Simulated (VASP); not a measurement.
**TiAu: equation of state with PBEsol**

TiAu:

```
Au Ti
1.0
     2.89574    0.00000    0.00000
    -1.44787    2.50778    0.00000
     0.00000    0.00000    4.55093
Au Ti
1 1
Direct
  0.33333 0.66667 0.50000
  0.00000 0.00000 0.00000
```

Measurements of this composition are mostly on another form, of space group No. 51.

- Program: VASP 6.6.1
- Task: equation of state
- Functional: PBEsol
- Potentials or basis: VASP PAW PBE potentials, release 64 (Au, Ti_sv)
- Cutoff: 520 eV
- k mesh: 8 × 8 × 6
- Occupations: fermi-dirac, width 0.05 eV
- Spin: no spin polarisation
- Ladder: gaps
- Further INCAR settings: ALGO = Normal; EDIFF = 1e-06

```
Equilibrium volume                        : 16.53 Å³/atom
Bulk modulus at fixed shape and positions : 152 GPa
Pressure derivative of the bulk modulus   : 4.9 (rough: it moves with the points fitted)
```

Energy against volume, from the lowest point:
| volume (Å³/atom) | energy (meV/atom) |
| --- | --- |
| 15.863 | 13.72 |
| 16.194 | 3.33 |
| 16.524 | 0.00 |
| 16.855 | 2.95 |
| 17.185 | 11.47 |

All runs of the series together: 74 s on 1 thread of Intel(R) Xeon(R) Platinum 8259CL CPU @ 2.50GHz (Skylake/Cascade Lake), on a shared host.

Caveat: the cell was scaled at fixed shape and fractional positions, which overstates the stiffness of a crystal with free parameters, most of all of layers and chains; the PAW data sets were made with another functional, which shifts forces and pressure a little. Spin-orbit coupling is left out, which matters for the levels of Au.
